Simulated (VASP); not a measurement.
# HfCo (Pm-3m) in VASP: density of states with PBEsol

Aim: the density of states of HfCo with PBEsol.

Everything below comes from runs of VASP 6.6.1. Logs are shortened: lines on timing, memory, paths and dates and some standing lists are left out, and cuts for length are marked.

### 1 The crystal as given

The structure is cubic, space group Pm-3m (No. 221). The conventional cell has a = 3.116 Å, b = 3.116 Å, c = 3.116 Å, α = 90.00°, β = 90.00°, γ = 90.00°. Hf (site symmetry m-3m) has 8 Co at 2.70 Å as nearest neighbours. Around Co (site symmetry m-3m) lie 8 Hf at 2.70 Å.

### 2 Density of states, PBEsol, collinear spin, typed start

POSCAR

```
HfCo
1.0
    3.1159800452      0.0000000000      0.0000000000
    0.0000000000      3.1159800452      0.0000000000
    0.0000000000      0.0000000000      3.1159800452
Hf Co
1 1
Direct
    0.5000000000      0.5000000000      0.5000000000
    0.0000000000      0.0000000000      0.0000000000
```

INCAR.step1

```
ALGO = Normal
EDIFF = 1E-6
ENCUT = 520
GGA = PS
ISIF = 2
ISMEAR = -1
ISPIN = 2
LASPH = True
LCHARG = True
LMAXMIX = 4
LREAL = False
LWAVE = False
MAGMOM = 0 1.8
NBANDS = 20
NELM = 150
PREC = Accurate
SIGMA = 0.1
```

KPOINTS.step1

```
k-points
0
Gamma
  10 10 10
```

INCAR.step2

```
ALGO = Normal
EDIFF = 1E-6
ENCUT = 520
GGA = PS
ICHARG = 11
ISIF = 2
ISMEAR = -5
ISPIN = 2
LASPH = True
LCHARG = False
LMAXMIX = 4
LORBIT = 11
LREAL = False
LWAVE = False
MAGMOM = 0 1.8
NBANDS = 20
NEDOS = 2001
NELM = 150
PREC = Accurate
SIGMA = 0.1
```

KPOINTS.step2

```
k-points
0
Gamma
  15 15 15
```

Potentials or basis: VASP PAW PBE potentials, release 64 (Hf_pv, Co).

The run is started by

```bash
$ cat potpaw_PBE.64/Hf_pv/POTCAR potpaw_PBE.64/Co/POTCAR > POTCAR
$ cp INCAR.step1 INCAR
$ cp KPOINTS.step1 KPOINTS
$ mpirun -np 1 vasp_std > vasp.out
$ cp INCAR.step2 INCAR
$ cp KPOINTS.step2 KPOINTS
$ mpirun -np 1 vasp_std > vasp.out
```

OUTCAR:

```text
EDIFF = 1E-6
   ENCUT = 520
   GGA = PS
   ICHARG = 11
   ISIF = 2
   ISMEAR = -5
   ISPIN = 2
   LASPH = True
   LORBIT = 11
   LREAL = False
   NELM = 150
   PREC = Accurate

 ion  position               nearest neighbor table
   1  0.500  0.500  0.500-   2 2.70   2 2.70   2 2.70   2 2.70   2 2.70   2 2.70   2 2.70   2 2.70

   2  0.000  0.000  0.000-   1 2.70   1 2.70   1 2.70   1 2.70   1 2.70   1 2.70   1 2.70   1 2.70

  LATTYP: Found a simple cubic cell.
 ALAT       =     3.1159800452

  Lattice vectors:

 A1 = (   3.1159800452,   0.0000000000,   0.0000000000)
 A2 = (   0.0000000000,   3.1159800452,   0.0000000000)
 A3 = (   0.0000000000,   0.0000000000,   3.1159800452)

Analysis of symmetry for initial positions (statically):
=====================================================================
 Subroutine PRICEL returns:
 Original cell was already a primitive cell.

 Routine SETGRP: Setting up the symmetry group for a
 simple cubic supercell.

 Subroutine GETGRP returns: Found 48 space group operations
[... 9 lines left out ...]

 Routine SETGRP: Setting up the symmetry group for a
 simple cubic supercell.

 Subroutine GETGRP returns: Found 48 space group operations
 (whereof 48 operations were pure point group operations)
 out of a pool of 48 trial point group operations.

The dynamic configuration has the point symmetry O_h .

Analysis of structural, dynamic, and magnetic symmetry:
=====================================================================
 Subroutine PRICEL returns:
 Original cell was already a primitive cell.

 Routine SETGRP: Setting up the symmetry group for a
 simple cubic supercell.

 Subroutine GETGRP returns: Found 48 space group operations
 (whereof 48 operations were pure point group operations)
 out of a pool of 48 trial point group operations.

The overall configuration has the point symmetry O_h .

 Subroutine INISYM returns: Found 48 space group operations
[... 5 lines left out ...]
                                     Primitive cell

  volume of cell :      30.2541

  direct lattice vectors                    reciprocal lattice vectors
     3.115980045  0.000000000  0.000000000     0.320926317  0.000000000  0.000000000
     0.000000000  3.115980045  0.000000000     0.000000000  0.320926317  0.000000000
     0.000000000  0.000000000  3.115980045     0.000000000  0.000000000  0.320926317

  length of vectors
     3.115980045  3.115980045  3.115980045     0.320926317  0.320926317  0.320926317

  position of ions in fractional coordinates (direct lattice)
     0.500000000  0.500000000  0.500000000
     0.000000000  0.000000000  0.000000000

  ion indices of the primitive-cell ions
   primitive index   ion index
                 1           1
                 2           2

----------------------------------------------------------------------------------------

 KPOINTS: k-points

Automatic generation of k-mesh.
 Grid dimensions read from file:
 generate k-points for:   15   15   15

 Generating k-lattice:

  Cartesian coordinates                     Fractional coordinates (reciprocal lattice)
     0.021395088  0.000000000  0.000000000     0.066666667  0.000000000  0.000000000
     0.000000000  0.021395088  0.000000000     0.000000000  0.066666667  0.000000000
     0.000000000  0.000000000  0.021395088     0.000000000  0.000000000  0.066666667

  Length of vectors
     0.021395088  0.021395088  0.021395088

  Shift w.r.t. Gamma in fractional coordinates (k-lattice)
     0.000000000  0.000000000  0.000000000

 TETIRR: Found   1667 inequivalent tetrahedra from    20250

 Subroutine IBZKPT returns following result:
 ===========================================

 Found    120 irreducible k-points:

 Following reciprocal coordinates:
            Coordinates               Weight
  0.000000  0.000000  0.000000      1.000000
  0.066667  0.000000  0.000000      6.000000
  0.133333  0.000000  0.000000      6.000000
  0.200000  0.000000  0.000000      6.000000
  0.266667  0.000000  0.000000      6.000000
  0.333333  0.000000  0.000000      6.000000
[... 16 lines left out ...]
  0.266667  0.200000  0.000000     24.000000
  0.333333  0.200000  0.000000     24.000000
 [... further k-points ...]
   k-points           NKPTS =    120   k-points in BZ     NKDIM =    120   number of bands    NBANDS=     20
   number of dos      NEDOS =   2001   number of ions     NIONS =      2
   total plane-waves  NPLWV =  13824
   dimension x,y,z NGX =    24 NGY =   24 NGZ =   24
   dimension x,y,z NGXF=    48 NGYF=   48 NGZF=   48
   ions per type =               1   1
   NGX,Y,Z   is equivalent  to a cutoff of  12.80, 12.80, 12.80 a.u.
   NGXF,Y,Z  is equivalent  to a cutoff of  25.61, 25.61, 25.61 a.u.
 SYSTEM =  unknown system
   PREC   = accura    normal or accurate (medium, high low for compatibility)
   ISTART =      0    job   : 0-new  1-cont  2-samecut
   ICHARG =     11    charge: 1-file 2-atom 10-const
   ISPIN  =      2    spin polarized calculation?
   LNONCOLLINEAR =      F non collinear calculations
   LSORBIT =      F    spin-orbit coupling
   LASPH  =      T    aspherical Exc in radial PAW
   ENCUT  =  520.0 eV  38.22 Ry    6.18 a.u.   5.79  5.79  5.79*2*pi/ulx,y,z
   NELM   =    150;   NELMIN=  2; NELMDL=  0     # of ELM steps
   EDIFF  = 0.1E-05   stopping-criterion for ELM
   LREAL  =      F    real-space projection
   EDIFFG = 0.1E-04   stopping-criterion for IOM
   NSW    =      0    number of steps for IOM
   IBRION =     -1    ionic relax: 0-MD 1-quasi-New 2-CG
   NFREE  =      0    steps in history (QN), initial steepest desc. (CG)
   ISIF   =      2    stress and relaxation
   ISYM   =      2    0-nonsym 1-usesym 2-fastsym
   POTIM  = 0.5000    time-step for ionic-motion
   TEBEG  =    0.0;   TEEND  =   0.0 temperature during run
   PSTRESS=    0.0 pullay stress
   NELECT =      19.0000    total number of electrons
   NUPDOWN=      -1.0000    fix difference up-down
   EMIN   =  10.00;   EMAX   =-10.00  energy-range for DOS
   EFERMI =   0.00;   METHOD = LEGACY
   ISMEAR =    -5;   SIGMA  =   0.10  broadening in eV -4-tet -1-fermi 0-gaus
   EFERMI_NEDOS =   21; number of points for ismear=-14 and -15
   IALGO  =     38    algorithm
   IMIX   =      4    mixing-type and parameters
     AMIX     =   0.40;   BMIX     =  1.00
     AMIX_MAG =   1.60;   BMIX_MAG =  1.00
  volume/ion in A,a.u.               =      15.13       102.08
  Fermi-wavevector in a.u.,A,eV,Ry     =   1.401946  2.649294 26.741615  1.965453
  Thomas-Fermi vector in A             =   2.524757
   LORBIT       =     11    0 simple, 1 ext, 2 COOP (PROOUT), +10 PAW based schemes
   GGA     = PS    functional components
   LHFCALC =     F    Hartree Fock is set to
   AEXX    =    0.0000 exact exchange contribution
   IVDW    =     0    specifies the selected vdW correction
   LEPSILON=     F    determine dielectric tensor
   LRPA    =     F    only Hartree local field effects (RPA)
 spin polarized calculation
 Fermi weights with tetrahedron method with Bloechl corrections
  energy-cutoff  :      520.00
  volume of cell :       30.25
 maximum number of plane-waves:       840
 NGX is ok and might be reduce to    24

 number of electron      19.0000003 magnetization      -0.5061494

 Free energy of the ion-electron system (eV)
  ---------------------------------------------------
  ext. energy  EPLUGINS =         0.00000000
  ---------------------------------------------------
  free energy    TOTEN  =       -19.04866032 eV

  energy without entropy =      -19.04866032  energy(sigma->0) =      -19.04866032

 E-fermi :   7.4248     XC(G=0): -12.6153

 val. band max:        7.4442737988   @ k =   0.4667   0.4667   0.1333
 cond. band min:       7.4174362468   @ k =   0.4667   0.3333   0.0667
 fundamental gap:     -0.0268375520
 Fermi energy:         7.4248191217

 spin component 1

 k-point     1 :       0.0000    0.0000    0.0000
  band No.  band energies     occupation
      1     -22.8553      1.00000
      2     -22.8553      1.00000
      3     -22.8553      1.00000
      4      -0.9450      1.00000
      5       3.5991      1.00000
      6       3.5991      1.00000
[... 12 lines left out ...]
     19      23.8653      0.00000
     20      24.9994      0.00000

 k-point     2 :       0.0667    0.0000    0.0000
  band No.  band energies     occupation
      1     -22.8802      1.00000
      2     -22.8535      1.00000
      3     -22.8535      1.00000
      4      -0.8452      1.00000
      5       3.6449      1.00000
      6       3.6571      1.00000
[... 12 lines left out ...]
     19      23.7979      0.00000
     20      24.1153      0.00000
[... 465 lines left out ...]
      3     -22.8154      1.00000
      4       1.2135      1.00000
      5       4.2692      1.00000
      6       4.8253      1.00000
[... 12 lines left out ...]
     19      21.1974      0.00000
     20      24.4877      0.00000

 k-point    24 :       0.3333    0.2000    0.0000
  band No.  band energies     occupation
      1     -23.2464      1.00000
      2     -23.0070      1.00000
      3     -22.8064      1.00000
      4       1.8120      1.00000
      5       4.2280      1.00000
      6       5.1078      1.00000
[... 12 lines left out ...]
     19      21.6990      0.00000
     20      24.0027      0.00000

 [... further k-points ...]

 spin component 2

 k-point     1 :       0.0000    0.0000    0.0000
  band No.  band energies     occupation
      1     -22.8388      1.00000
      2     -22.8388      1.00000
      3     -22.8388      1.00000
      4      -0.9541      1.00000
      5       3.2905      1.00000
      6       3.2905      1.00000
[... 12 lines left out ...]
     19      23.7738      0.00000
     20      24.8789      0.00000

 k-point     2 :       0.0667    0.0000    0.0000
  band No.  band energies     occupation
      1     -22.8635      1.00000
      2     -22.8369      1.00000
      3     -22.8369      1.00000
      4      -0.8544      1.00000
      5       3.3323      1.00000
      6       3.3451      1.00000
[... 12 lines left out ...]
     19      23.7283      0.00000
     20      24.0228      0.00000
[... 465 lines left out ...]
      3     -22.7989      1.00000
      4       1.1974      1.00000
      5       3.9282      1.00000
      6       4.4214      1.00000
[... 12 lines left out ...]
     19      21.0943      0.00000
     20      24.4760      0.00000

 k-point    24 :       0.3333    0.2000    0.0000
  band No.  band energies     occupation
      1     -23.2281      1.00000
      2     -22.9897      1.00000
      3     -22.7899      1.00000
      4       1.7907      1.00000
      5       3.9313      1.00000
      6       4.6663      1.00000
[... 12 lines left out ...]
     19      21.6322      0.00000
     20      23.9858      0.00000

 [... further k-points ...]
[... 5 lines left out ...]
  --------------------------------------------------------------------------------------
  -------------------------------------------------------------------------------------
  Total        0.0956848      0.0956848      0.0956848     -0.0000000      0.0000000     -0.0000000
  in kB        5.0672161      5.0672161      5.0672161     -0.0000000      0.0000000     -0.0000000
  external PRESSURE =       5.0672161 kB  Pullay stress =       0.0000000 kB

 VOLUME and BASIS-vectors are now :
 -----------------------------------------------------------------------------
  energy-cutoff  :      520.00
  volume of cell :       30.25
      direct lattice vectors                 reciprocal lattice vectors
     3.115980045  0.000000000  0.000000000     0.320926317  0.000000000  0.000000000
     0.000000000  3.115980045  0.000000000     0.000000000  0.320926317  0.000000000
     0.000000000  0.000000000  3.115980045     0.000000000  0.000000000  0.320926317

 POSITION                                       TOTAL-FORCE (eV/Angst)
 -----------------------------------------------------------------------------------
      1.55799      1.55799      1.55799         0.000000      0.000000      0.000000
      0.00000      0.00000      0.00000         0.000000      0.000000      0.000000
 -----------------------------------------------------------------------------------
    total drift:                                0.000000      0.000000     -0.000000

  FREE ENERGIE OF THE ION-ELECTRON SYSTEM (eV)
  ---------------------------------------------------
  free  energy   TOTEN  =       -19.0486603238 eV

  energy  without entropy=      -19.0486603238  energy(sigma->0) =      -19.04866032

 total charge

# of ion       s       p       d       tot
------------------------------------------
    1        0.407   6.534   1.604   8.546
    2        0.526   0.435   7.389   8.349
--------------------------------------------------
tot          0.933   6.968   8.993  16.895

 magnetization (x)

# of ion       s       p       d       tot
------------------------------------------
    1        0.000   0.013   0.027   0.040
    2       -0.024  -0.005  -0.543  -0.571
--------------------------------------------------
tot         -0.023   0.009  -0.516  -0.530
```

Run time: 2.6 min. Hardware: 1 thread of AMD EPYC 9R45 (Zen 5), shared host; peak memory 0.2 GiB.

What came out:

```
Net moment                                            : -0.51 μB per cell
Site moments                                          : Hf +0.04; Co -0.57 μB
Valence electrons inside the program's atomic spheres : Hf 8.55; Co 8.35
```

States per cell in windows of 0.5 eV (zero at the Fermi level; states under -8 eV left out):
| from (eV) | up | down | Co2_d_down | Co2_d_up | Hf1_d_down | Hf1_d_up | Hf1_p_up | Hf1_p_down |
| --- | --- | --- | --- | --- | --- | --- | --- | --- |
| -8.0 | 0.03 | 0.03 | 0.00 | 0.00 | 0.00 | 0.00 | 0.00 | 0.00 |
| -7.5 | 0.03 | 0.04 | 0.00 | 0.00 | 0.00 | 0.00 | 0.00 | 0.00 |
| -7.0 | 0.05 | 0.05 | 0.00 | 0.00 | 0.00 | 0.00 | 0.00 | 0.00 |
| -6.5 | 0.07 | 0.07 | 0.00 | 0.00 | 0.00 | 0.00 | 0.01 | 0.01 |
| -6.0 | 0.08 | 0.08 | 0.00 | 0.00 | 0.00 | 0.00 | 0.01 | 0.01 |
| -5.5 | 0.11 | 0.12 | 0.01 | 0.01 | 0.01 | 0.01 | 0.01 | 0.01 |
| -5.0 | 0.22 | 0.26 | 0.04 | 0.02 | 0.04 | 0.03 | 0.01 | 0.02 |
| -4.5 | 0.23 | 0.26 | 0.06 | 0.03 | 0.05 | 0.05 | 0.02 | 0.01 |
| -4.0 | 0.44 | 0.62 | 0.25 | 0.13 | 0.11 | 0.09 | 0.03 | 0.03 |
| -3.5 | 0.59 | 0.56 | 0.30 | 0.23 | 0.08 | 0.12 | 0.04 | 0.03 |
| -3.0 | 0.39 | 0.77 | 0.49 | 0.20 | 0.11 | 0.07 | 0.02 | 0.02 |
| -2.5 | 1.11 | 1.27 | 0.95 | 0.69 | 0.13 | 0.19 | 0.03 | 0.05 |
| -2.0 | 1.34 | 1.48 | 1.15 | 0.98 | 0.09 | 0.13 | 0.08 | 0.07 |
| -1.5 | 1.16 | 0.38 | 0.29 | 0.88 | 0.02 | 0.07 | 0.07 | 0.02 |
| -1.0 | 0.14 | 0.33 | 0.22 | 0.07 | 0.04 | 0.01 | 0.02 | 0.02 |
| -0.5 | 0.23 | 0.44 | 0.21 | 0.16 | 0.09 | 0.03 | 0.01 | 0.03 |
| 0.0 | 0.72 | 0.50 | 0.18 | 0.44 | 0.16 | 0.13 | 0.03 | 0.03 |
| 0.5 | 0.57 | 0.72 | 0.23 | 0.25 | 0.28 | 0.18 | 0.03 | 0.06 |
| 1.0 | 0.59 | 0.23 | 0.04 | 0.22 | 0.11 | 0.21 | 0.04 | 0.02 |
| 1.5 | 0.51 | 0.47 | 0.07 | 0.10 | 0.25 | 0.26 | 0.03 | 0.03 |
| 2.0 | 0.28 | 0.27 | 0.03 | 0.04 | 0.16 | 0.16 | 0.01 | 0.01 |
| 2.5 | 0.36 | 0.36 | 0.04 | 0.05 | 0.22 | 0.21 | 0.02 | 0.02 |
| 3.0 | 0.24 | 0.24 | 0.04 | 0.04 | 0.14 | 0.14 | 0.01 | 0.01 |
| 3.5 | 0.29 | 0.31 | 0.06 | 0.06 | 0.17 | 0.16 | 0.02 | 0.02 |
| 4.0 | 0.42 | 0.47 | 0.09 | 0.09 | 0.30 | 0.25 | 0.02 | 0.03 |
| 4.5 | 0.48 | 0.40 | 0.06 | 0.08 | 0.27 | 0.32 | 0.03 | 0.03 |
| 5.0 | 0.20 | 0.19 | 0.03 | 0.03 | 0.12 | 0.12 | 0.02 | 0.02 |
| 5.5 | 0.06 | 0.06 | 0.01 | 0.01 | 0.02 | 0.02 | 0.02 | 0.02 |
| 6.0 | 0.09 | 0.08 | 0.01 | 0.01 | 0.03 | 0.03 | 0.02 | 0.02 |
| 6.5 | 0.19 | 0.17 | 0.00 | 0.00 | 0.11 | 0.12 | 0.01 | 0.01 |
| 7.0 | 0.35 | 0.38 | 0.01 | 0.01 | 0.23 | 0.21 | 0.04 | 0.04 |
| 7.5 | 0.24 | 0.24 | 0.01 | 0.01 | 0.12 | 0.12 | 0.04 | 0.04 |

Caveat: the PAW data sets were made with another functional, which shifts forces and pressure a little; tetrahedron occupations give inexact forces and stress in metals.
